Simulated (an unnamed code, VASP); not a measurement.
# Cross-check of Ga2Pt between VASP and the unnamed code

Aim: how closely do two programs agree when they are given the same cell, functional and k mesh? The two relaxations start from unlike cells of this crystal (the structure described is the unnamed code's start), so only their ends are compared.

Program: the unnamed code. Level of theory: plane waves, with VASP 6.6.1 beside it; PBE. Results are calculated unless marked as measured.

## 1. The starting structure

Symmetry: Fm-3m, No. 225, cubic system. Conventional cell: a = 5.911 Å, b = 5.911 Å, c = 5.911 Å, α = 90.00°, β = 90.00°, γ = 90.00°. Nearest to Ga lie 4 Pt at 2.56 Å. Nearest to Pt lie 8 Ga at 2.56 Å. Farther neighbours are not listed.

Coordinates:

```xyz
3
Lattice="0.0000 2.9555 2.9555 2.9555 0.0000 2.9555 2.9555 2.9555 0.0000" Properties=species:S:1:pos:R:3 pbc="T T T"
Ga    1.4777    1.4777    1.4777
Ga    4.4332    4.4332    4.4332
Pt    0.0000    0.0000    0.0000
```

## 2. VASP: relaxation of cell and atoms, PBE

The relaxed volume is the usual yardstick between codes: in a stiff, nearly cubic crystal its relative difference is about their pressure difference at one cell divided by the bulk modulus.

Lines of VASP's logs that name or quote its potential files are left out.

The input, INCAR:

```
SYSTEM = Ga2Pt
PREC = Accurate
ENCUT = 500
EDIFF = 1E-07
NELM = 120
ISMEAR = 0
SIGMA = 0.1
LREAL = .FALSE.
ALGO = Normal
GGA = PE
NBANDS = 24
LASPH = .TRUE.
LORBIT = 11
LWAVE = .FALSE.
LCHARG = .FALSE.
ISIF = 3
IBRION = 2
NSW = 80
EDIFFG = -0.005
GGA_COMPAT = .FALSE.
NELMIN = 4
```

The input, POSCAR:

```
Ga2Pt
1.0
    0.0000000000      3.0048131846      3.0048131846
    3.0048131846      0.0000000000      3.0048131846
    3.0048131846      3.0048131846      0.0000000000
Ga Pt
2 1
Direct
    0.2500000000      0.2500000000      0.2500000000
    0.7500000000      0.7500000000      0.7500000000
    0.0000000000      0.0000000000      0.0000000000
```

The input, KPOINTS:

```
Automatic mesh
0
Gamma
10 10 10
0 0 0
```

PAW data sets: Ga_d and Pt (PBE family, release 64).

Run with:

```sh
mpirun -np 1 vasp_std
```

Numbers of over 12 decimals in the logs are rounded to 6 here.

The program printed:

```text
[banner, memory and clock lines left out]
running    1 mpi-ranks, on    1 nodes
 distrk:  each k-point on    1 cores,    1 groups
 distr:  one band on    1 cores,    1 groups

 POSCAR found type information on POSCAR GaPt
 POSCAR found :  2 types and       3 ions
 LDA part: xc-table for (Slater+PW92), standard interpolation
 POSCAR, INCAR and KPOINTS ok, starting setup
 FFT: planning ... GRIDC
 FFT: planning ... GRID_SOFT
 FFT: planning ... GRID
 WAVECAR not read
 entering main loop
       N       E                     dE             d eps       ncg     rms          rms(c)
DAV:   1     0.244529521836E+03    0.24453E+03   -0.17168E+04  2416   0.252E+03
DAV:   2     0.834917234198E+01   -0.23618E+03   -0.22647E+03  2456   0.496E+02
DAV:   3    -0.135364890834E+02   -0.21886E+02   -0.21704E+02  2648   0.119E+02
DAV:   4    -0.139999912105E+02   -0.46350E+00   -0.46294E+00  2648   0.192E+01
DAV:   5    -0.140132150286E+02   -0.13224E-01   -0.13223E-01  2848   0.295E+00    0.763E+00
DAV:   6    -0.137078630037E+02    0.30535E+00   -0.10985E+00  2544   0.826E+00    0.314E+00
DAV:   7    -0.136490131382E+02    0.58850E-01   -0.96353E-02  3088   0.400E+00    0.190E+00
DAV:   8    -0.136300063252E+02    0.19007E-01   -0.34822E-02  2840   0.138E+00    0.271E-01
DAV:   9    -0.136300897319E+02   -0.83407E-04   -0.38067E-03  2624   0.885E-01    0.119E-01
DAV:  10    -0.136302273063E+02   -0.13757E-03   -0.49642E-04  2616   0.191E-01    0.296E-02
DAV:  11    -0.136302663859E+02   -0.39080E-04   -0.11061E-04  2496   0.106E-01    0.108E-02
DAV:  12    -0.136302671310E+02   -0.74508E-06   -0.10881E-05  3032   0.438E-02    0.543E-03
DAV:  13    -0.136302672860E+02   -0.15497E-06   -0.21861E-06  2496   0.117E-02    0.775E-04
DAV:  14    -0.136302672688E+02    0.17169E-07   -0.10843E-07  1944   0.359E-03
   1 F= -.13630267E+02 E0= -.13627121E+02  d E =-.136303E+02
 curvature:   0.00 expect dE= 0.000E+00 dE for cont linesearch  0.000E+00
 trial: gam= 0.00000 g(F)=  0.391E-46 g(S)=  0.258E-04 ort = 0.000E+00 (trialstep = 0.100E+01)
 search vector abs. value=  0.258E-04
 bond charge predicted
       N       E                     dE             d eps       ncg     rms          rms(c)
DAV:   1    -0.136307805566E+02   -0.51327E-03   -0.70987E-03  2888   0.111E+00    0.136E-01
DAV:   2    -0.136303535077E+02    0.42705E-03   -0.10957E-03  2688   0.383E-01    0.550E-02
DAV:   3    -0.136302921935E+02    0.61314E-04   -0.78793E-05  3192   0.132E-01    0.272E-02
DAV:   4    -0.136302693645E+02    0.22829E-04   -0.15123E-05  2832   0.439E-02    0.672E-03
DAV:   5    -0.136302667268E+02    0.26376E-05   -0.36561E-06  2752   0.261E-02    0.896E-04
DAV:   6    -0.136302667678E+02   -0.40905E-07   -0.17520E-07  1592   0.591E-03
   2 F= -.13630267E+02 E0= -.13627097E+02  d E =0.501046E-06
 trial-energy change:    0.000001  1 .order    0.000003   -0.000026    0.000032
 step:   0.5131(harm=  0.4476)  dis= 0.00000  next Energy=   -13.630274 (dE=-0.697E-05)
 bond charge predicted
       N       E                     dE             d eps       ncg     rms          rms(c)
DAV:   1    -0.136303932224E+02   -0.12650E-03   -0.16760E-03  2872   0.539E-01    0.662E-02
DAV:   2    -0.136302917514E+02    0.10147E-03   -0.26049E-04  2720   0.187E-01    0.267E-02
DAV:   3    -0.136302778901E+02    0.13861E-04   -0.18597E-05  3176   0.642E-02    0.132E-02
DAV:   4    -0.136302731558E+02    0.47343E-05   -0.35552E-06  2856   0.213E-02    0.326E-03
DAV:   5    -0.136302729275E+02    0.22832E-06   -0.85380E-07  2632   0.126E-02    0.434E-04
DAV:   6    -0.136302729075E+02    0.19917E-07   -0.40093E-08  1232   0.293E-03
   3 F= -.13630273E+02 E0= -.13627115E+02  d E =-.563874E-05
 curvature:  -0.22 expect dE=-0.218E-06 dE for cont linesearch -0.218E-06
 trial: gam=-0.15725 g(F)=  0.124E-45 g(S)=  0.987E-06 ort = 0.505E-05 (trialstep = 0.903E+00)
 search vector abs. value=  0.378E-07
 reached required accuracy - stopping structural energy minimisation
```

Hardware: 1 MPI rank of Intel Xeon Platinum 8488C (Sapphire Rapids), shared host.

OUTCAR, selected parts (step 2):

```text
ion  position               nearest neighbor table
   1  0.250  0.250  0.250-   3 2.60   3 2.60   3 2.60   3 2.60
   2  0.750  0.750  0.750-   3 2.60   3 2.60   3 2.60   3 2.60
   3  0.000  0.000  0.000-   2 2.60   2 2.60   1 2.60   2 2.60   1 2.60   1 2.60   2 2.60   1 2.60

  LATTYP: Found a face centered cubic cell.
 ALAT       =     6.0096263692

 Subroutine GETGRP returns: Found 48 space group operations
 (whereof 48 operations were pure point group operations)

The static configuration has the point symmetry O_h .

 Found     47 irreducible k-points:

   k-points           NKPTS =     47   k-points in BZ     NKDIM =     47   number of bands    NBANDS=     24

   dimension x,y,z NGX =    32 NGY =   32 NGZ =   32
   dimension x,y,z NGXF=    64 NGYF=   64 NGZF=   64

   ENCUT  =  500.0 eV  36.75 Ry    6.06 a.u.   7.75  7.75  7.75*2*pi/ulx,y,z

   NELECT =      36.0000    total number of electrons

 k-points in reciprocal lattice and weights: Automatic mesh
   0.00000000  0.00000000  0.00000000       0.001
   0.10000000  0.00000000  0.00000000       0.008
   0.20000000  0.00000000  0.00000000       0.008
   0.30000000  0.00000000  0.00000000       0.008
   0.40000000  0.00000000  0.00000000       0.008
   0.50000000  0.00000000  0.00000000       0.004
   0.10000000  0.10000000  0.00000000       0.006
   0.20000000  0.10000000  0.00000000       0.024
   0.30000000  0.10000000  0.00000000       0.024
[...]
-0.30000000  0.40000000  0.20000000       0.024
  -0.30000000  0.50000000  0.20000000       0.012

 average (electrostatic) potential at core
       1 -63.7120       2 -63.7120       3 -67.5896

 E-fermi :   6.6989

 k-point     1 :       0.0000    0.0000    0.0000
  band No.  band energies     occupation
    ...
     13       1.9335      2.00000
     14       1.9335      2.00000
     15       3.5422      2.00000
     16       3.5422      2.00000
     17       6.5733      1.92409
     18      11.6773      0.00000
     19      11.6773      0.00000
     20      11.6773      0.00000
     21      11.7371      0.00000
     22      11.7371      0.00000
    ...

 k-point     2 :       0.1000    0.0000    0.0000
  band No.  band energies     occupation
    ...
     12       1.7366      2.00000
     13       1.9886      2.00000
     14       1.9886      2.00000
     15       3.5168      2.00000
     16       3.5168      2.00000
     17       6.7751      0.28110
     18       9.6549      0.00000
     19      10.7388      0.00000
     20      10.7388      0.00000
     21      12.3196      0.00000
    ...

 k-point     3 :       0.2000    0.0000    0.0000
  band No.  band energies     occupation
    ...
     13       2.1282      2.00000
     14       2.1282      2.00000
     15       3.4718      2.00000
     16       3.4718      2.00000
     17       6.5674      1.93707
     18       8.4248      0.00000
     19       9.7681      0.00000
     20       9.7681      0.00000
     21      11.6839      0.00000
     22      12.2334      0.00000
    ...

  Total        0.0045224      0.0045224      0.0045224      0.0000000      0.0000000      0.0000000
  in kB        0.1334582      0.1334582      0.1334582      0.0000000      0.0000000      0.0000000
  external PRESSURE =       0.1334582 kB  Pullay stress =       0.0000000 kB

  energy-cutoff  :      500.00
  volume of cell :       54.29
      direct lattice vectors                 reciprocal lattice vectors
     0.000000000  3.005386865  3.005386865    -0.166367933  0.166367933  0.166367933
     3.005386865  0.000000000  3.005386865     0.166367933 -0.166367933  0.166367933
     3.005386865  3.005386865  0.000000000     0.166367933  0.166367933 -0.166367933

 POSITION                                       TOTAL-FORCE (eV/Angst)
 -----------------------------------------------------------------------------------
      1.50269      1.50269      1.50269         0.000000      0.000000     -0.000000
      4.50808      4.50808      4.50808        -0.000000     -0.000000      0.000000
      0.00000      0.00000      0.00000         0.000000      0.000000      0.000000
 -----------------------------------------------------------------------------------
    total drift:                               -0.000000     -0.000000      0.000000

  FREE ENERGIE OF THE ION-ELECTRON SYSTEM (eV)
  ---------------------------------------------------
  free  energy   TOTEN  =       -13.6302729075 eV

  energy  without entropy=      -13.6239569198  energy(sigma->0) =      -13.62711491

 reached required accuracy - stopping structural energy minimisation

 total charge
# of ion       s       p       d       tot
------------------------------------------
    1        0.881   0.693  10.003  11.578
    2        0.881   0.693  10.003  11.578
    3        0.764   0.593   8.156   9.513
--------------------------------------------------
tot          2.527   1.980  28.161  32.668

[... 3 further parts left out ...]
```

CONTCAR:

```
Ga2Pt
   1.00000000000000
     0.0000000000000000    3.0053868652046449    3.0053868652046449
     3.0053868652046449    0.0000000000000000    3.0053868652046449
     3.0053868652046449    3.0053868652046449    0.0000000000000000
  Ga              Pt
     2     1
Direct
     0.2500000000000000    0.2500000000000000    0.2500000000000000
     0.7500000000000000    0.7500000000000000    0.7500000000000000
     0.0000000000000000    0.0000000000000000    0.0000000000000000
```

## 3. The unnamed code: relaxation of cell and atoms, PBE

The unnamed code runs on its default PAW (the set named soft_2) files.

Its own start cell and the same functional, mesh and smearing now go to the unnamed code, which takes its cutoff from its data sets.

The input, input.yaml:

```yaml
crystal:
  lattice:
    - [0.0, 2.9555, 2.9555]
    - [2.9555, 0.0, 2.9555]
    - [2.9555, 2.9555, 0.0]
  atoms:
    - { symbol: Ga, position: [0.25, 0.25, 0.25] }
    - { symbol: Ga, position: [0.75, 0.75, 0.75] }
    - { symbol: Pt, position: [0.0, 0.0, 0.0] }
kpoints:
  mp_grid: { grid: [10, 10, 10] }
hamiltonian:
  xc: pbe
scf:
  occupations: { method: gaussian, width: 0.1 }
output:
  forces: true
  stress: true
  eigenvalues: true
relax:
  adjacent_minimum: "off"
  f_tol: 0.005
  max_steps: 60
  cell: { stress_tol: 0.03 }
```

Run with:

```sh
dft run input.yaml --threads 4 --pin off --max-ram 8192MiB --backend cpu --events-out ev --progress --plain --runs-dir out
```

The program printed:

```text
Engine: dft, aarch64-unknown-linux-gnu
Pseudopotentials: kind: paw
Pseudopotential: Ga, paw, valence charge 13, recommended cutoff 420 eV (normal), Ga.paw
Pseudopotential: Pt, paw, valence charge 18, recommended cutoff 420 eV (normal), Pt.paw
Functional definition: PBE
  parameter kappa = 0.804
  parameter beta = 0.066725
  exchange = pbe_x(kappa = kappa, mu = beta*pi^2/3)
  correlation = pbe_c(beta = beta)
Crystal: 3 atoms, lattice volume = 51.632 Å³
Basis set: ecut = 420 eV, 965 PW (Γ), exchange–correlation on 60×60×60 points (8 copies of the dense FFT grid, shifted against one another)
Bands: 27, of which v1, the nominal top of the filled ones, is band 22 counted from 1 (21 counted from 0)
Symmetry: 48 space group operations
Space group: Fm-3m (ITA 225), of the structure as read, at distance tolerance 3.7e-5 Å
k-points: 47 of 1000
Non-local potential: Ga, projectors of the file, l = 0: 2, l = 1: 2, l = 2: 3, l = 3: 1
Non-local potential: Pt, projectors of the file, l = 0: 3, l = 1: 2, l = 2: 2, l = 3: 1
PAW form: soft (Blöchl's): semilocal exchange-correlation on the pseudo side does not see the compensation charge
PAW one-centre angular grid: Ga, 590 points (default); XC on 64 Gauss nodes
PAW one-centre angular grid: Pt, 590 points (default); XC on 64 Gauss nodes
Initial density: superposition of atomic densities (neutral atoms: chi_scale 0, normalization atom), corrected by the library's trained network
Initial wavefunctions: pseudopotential atomic-orbital guess
Functional: x = pbe(κ = 0.804, μ = 0.219515), c = pbe(β = 0.066725)
SCF iter   1: F=—  HF=-20090.729454 eV  |F-HF|=—  |Δ(HF+E_count)|=         —  Δρ=1.40e-3  dr2=7.26e-4  ethr=1.77e-3  ⟨swp⟩=5.4  Hψ=4922  notcnv=0
preconditioner: auto → LDOS  [metal: Δε(μ)=0.067 eV  Ē_g=14.907 eV  σ=0.100 eV  W_gap=0.35  n_scr=14 (ndim 8)  ℏωp=31.0 eV  f_vac=0.036  D(μ)=1.04/eV (n_scr^D=8)  β→1.0]
SCF iter   2: F=—  HF=-20090.730515 eV  |F-HF|=—  |Δ(HF+E_count)|=   1.06e-3  Δρ=8.79e-4  dr2=4.60e-4  ethr=1.65e-6  ⟨swp⟩=2.7  Hψ=2787  notcnv=0
SCF iter   3: F=—  HF=-20090.730399 eV  |F-HF|=—  |Δ(HF+E_count)|=   1.16e-4  Δρ=1.62e-4  dr2=7.44e-6  ethr=1.04e-6  ⟨swp⟩=2.0  Hψ=2061  notcnv=0
SCF iter   4: F=—  HF=-20090.730401 eV  |F-HF|=—  |Δ(HF+E_count)|=   1.93e-6  Δρ=6.93e-5  dr2=1.41e-6  ethr=1.69e-8  ⟨swp⟩=2.0  Hψ=2101  notcnv=0
SCF iter   5: F=—  HF=-20090.730400 eV  |F-HF|=—  |Δ(HF+E_count)|=   8.12e-7  Δρ=1.37e-5  dr2=1.00e-7  ethr=3.21e-9  ⟨swp⟩=2.0  Hψ=2071  notcnv=0
SCF iter   6: F=-20090.730400 eV  HF=-20090.730400 eV  |F-HF|=4.81e-9  |Δ(HF+E_count)|=   5.04e-8  Δρ=3.01e-6  dr2=5.61e-9  ethr=2.27e-10  ⟨swp⟩=5.7  Hψ=4650  notcnv=0
SCF 1 converged in 6 iterations: F = -20090.730400 eV  dr2 = 5.61e-9
  greatest PAW one-centre occupation: 1.000 electrons in one spin orbital (limit 2), on the Pt atom at site 2 (counted from 0), in its partial waves of l = 0
relax step   1: F+E_penalty+E_count = -20090.73040006 eV  Δ(F+E_penalty+E_count) = +0.000e0 eV  max|allowed force component| = 1.079e-17 eV/Å  Δτ_max = 0.0000 Å  P = +6.303 GPa  Ω = 51.632 Å³  (6 SCF iters, dr2 threshold 1.00e-7 eV, accepted)
[...]
relax step   2: F+E_penalty+E_count = -20090.77522697 eV  Δ(F+E_penalty+E_count) = -4.483e-2 eV  max|allowed force component| = 3.392e-17 eV/Å  Δτ_max = 0.0000 Å  P = -1.136 GPa  Ω = 54.822 Å³  energy of the carried Pulay correction = -1.496e-3 eV  (6 SCF iters, dr2 threshold 3.00e-7 eV, accepted)
[...]
relax step   3: F+E_penalty+E_count = -20090.77754485 eV  Δ(F+E_penalty+E_count) = -2.318e-3 eV  max|allowed force component| = 8.635e-17 eV/Å  Δτ_max = 0.0000 Å  P = -0.153 GPa  Ω = 54.310 Å³  energy of the carried Pulay correction = -1.262e-3 eV  (4 SCF iters, dr2 threshold 3.00e-7 eV, accepted)
[...]
relax step   4: F+E_penalty+E_count = -20090.77761584 eV  Δ(F+E_penalty+E_count) = -7.099e-5 eV  max|allowed force component| = 1.326e-16 eV/Å  Δτ_max = 0.0000 Å  P = -0.001 GPa  Ω = 54.234 Å³  energy of the carried Pulay correction = -1.227e-3 eV  (4 SCF iters, dr2 threshold 5.82e-8 eV, accepted)
[...]
relax step   5: F+E_penalty+E_count = -20090.77870123 eV  Δ(F+E_penalty+E_count) = -1.085e-3 eV  max|allowed force component| = 4.934e-17 eV/Å  Δτ_max = 0.0000 Å  P = -0.015 GPa  Ω = 54.234 Å³  stress off target by 1.55e-2 GPa  SCF on the basis re-selected at this cell (its energy is not comparable with the rows above)  (7 SCF iters)
basis re-selected at this cell: Δ(F+E_penalty+E_count) = -1.085e-3 eV, ΔP = -0.015 GPa vs the last step (what re-selecting the basis moved, of the pressure what is left beyond the Pulay correction that the steps carried, after the strain that the cell walked since its last selection, with what the two solves' SCF thresholds leave and, on support functions, any second-order correction that the steps lacked; it is no m [...]
SCF converged after 7 iterations
Free energy (F): -20090.778701 eV
Harris-Foulkes:  -20090.778701 eV  (|F-HF|=1.82e-11)
Internal energy: -20090.772466 eV  (E = F + TS)
E sigma→0 (E₀):  -20090.775584 eV
Entropy (-TS):   -0.006235 eV (-2.078 meV/atom)
Fermi energy:    12.975367 eV
--- Per-component energies (eV) ---
  E_band       = -306.756680
  E_kinetic    = 870.046106
  E_local      = -5704.635269  (includes V_loc(G=0)·N_el)
  E_nonlocal   = 1048.618340
  E_hartree    = 2506.390249
  E_xc         = -400.428973
  E_vxc        = -419.490808  (∫ρ·V_xc dr)
  E_paw        = -13433.125056  (= ΣΔE_a)
  E_vpaw       = -1114.075544  (= ΣTr[D̂ρ^β])
  E_aug_tail   = -0.000027  (compensation charges beyond the density's cutoff)
  E_ewald      = -4977.637836
  E_smearing   = -0.006235  (= −TS)
  E_closure    = -0.000000  (closes the sum)
  Σ components = -20090.778701   (vs F -20090.778701, Δ=0.00e0)
--- Forces (eV/Å), atoms counted from 1 ---
  atom   1  Ga    -0.00000000    -0.00000000     0.00000000
  atom   2  Ga     0.00000000     0.00000000    -0.00000000
  atom   3  Pt    -0.00000000     0.00000000    -0.00000000
  max |Σ_I F_I| component: 1.85e-17 eV/Å
--- Stress (GPa, compression-positive) ---
       -0.015479       0.000000       0.000000
        0.000000      -0.015479       0.000000
        0.000000       0.000000      -0.015479
  P = ⅓ Tr σ = -0.0155 GPa (-0.155 kbar)
--- Band table (eV; the first three rows and the last of 47) ---
  k-point 0: bands = [... 18 lower, 9.8106, 9.8106, 12.8546, 17.9588, 17.9588, 17.9588, 18.0144, 18.0144, ... 1 higher]
  k-point 1: bands = [... 18 lower, 9.7850, 9.7850, 13.0569, 15.9337, 17.0174, 17.0174, 18.5994, 18.6030, ... 1 higher]
  k-point 2: bands = [... 18 lower, 9.7398, 9.7398, 12.8478, 14.7049, 16.0456, 16.0456, 17.9638, 18.5125, ... 1 higher]
  k-point 46: bands = [... 18 lower, 9.6156, 10.0297, 10.0746, 10.4913, 12.0502, 16.7029, 18.7001, 19.1100, ... 1 higher]
--- Relaxed structure (4 steps of the walk, 4 accepted, 1 SCFs on fresh bases) ---
  F+E_penalty+E_count = -20090.77870123 eV   max|allowed force component| = 4.934e-17 eV/Å   (the final SCF, on the basis selected at the relaxed cell)
  cell:  # Å, volume = 54.2341 Å³
    - [0, 3.004330, 3.004330]
    - [3.004330, 0, 3.004330]
    - [3.004330, 3.004330, 0]
  atoms:
    - { symbol: Ga, position: [0.25, 0.25, 0.25] }
    - { symbol: Ga, position: [0.75, 0.75, 0.75] }
    - { symbol: Pt, position: [0, 0, 0] }
```

Run time: 4.3 s. Hardware: 4 threads of Arm Neoverse V2, shared host; peak memory 0.4 GiB.

## 4. Comparison

Known differences besides the potentials themselves: the data sets hold 44 valence electrons in the unnamed code (on its default PAW (the set named soft_2) files) and 36 in VASP; the cutoff is 420 eV in the unnamed code and 500 eV in VASP; the unnamed code adds a Pulay correction to the stress that steers its cell, VASP none. Total energies have different zeros and are not compared.

The two programs side by side:

| quantity | unnamed code | VASP | difference |
| --- | --- | --- | --- |
| volume (Å³) | 54.23 | 54.29 | -0.11 % |
| edge a after relaxation, in the typed setting (Å) | 4.249 | 4.250 | -0.04 % |

## 5. Outcome

```json
{"difference in volume (relaxation of cell and atoms, PBE)": "-0.11 %"}
```

In words: The difference in volume is -0.11 % (relaxation of cell and atoms, PBE), within the 1.2 % picked in this series as the mark of a large difference, as far as the stopping tolerances let one tell. The data sets hold unlike numbers of valence electrons (44 in the unnamed code and 36 in VASP), so part of the differences may come from the potentials. How closely two codes agree says nothing of how well the functional describes the real material.

[Lines on the potential files, build, host, timing and source positions are cut from VASP's logs without a mark.]

[Logs are printed without paths, hosts, clocks, repeated set-up lines and the standing remarks that a program may print on its own settings, such as how far it seeks lower states.]

[Hosts, paths, dates, database ids (printed as entryN), source tags and the programs' standing remarks are cut or masked in the printed files.]

[VASP runs that did not converge can be left out without a line of their own.]
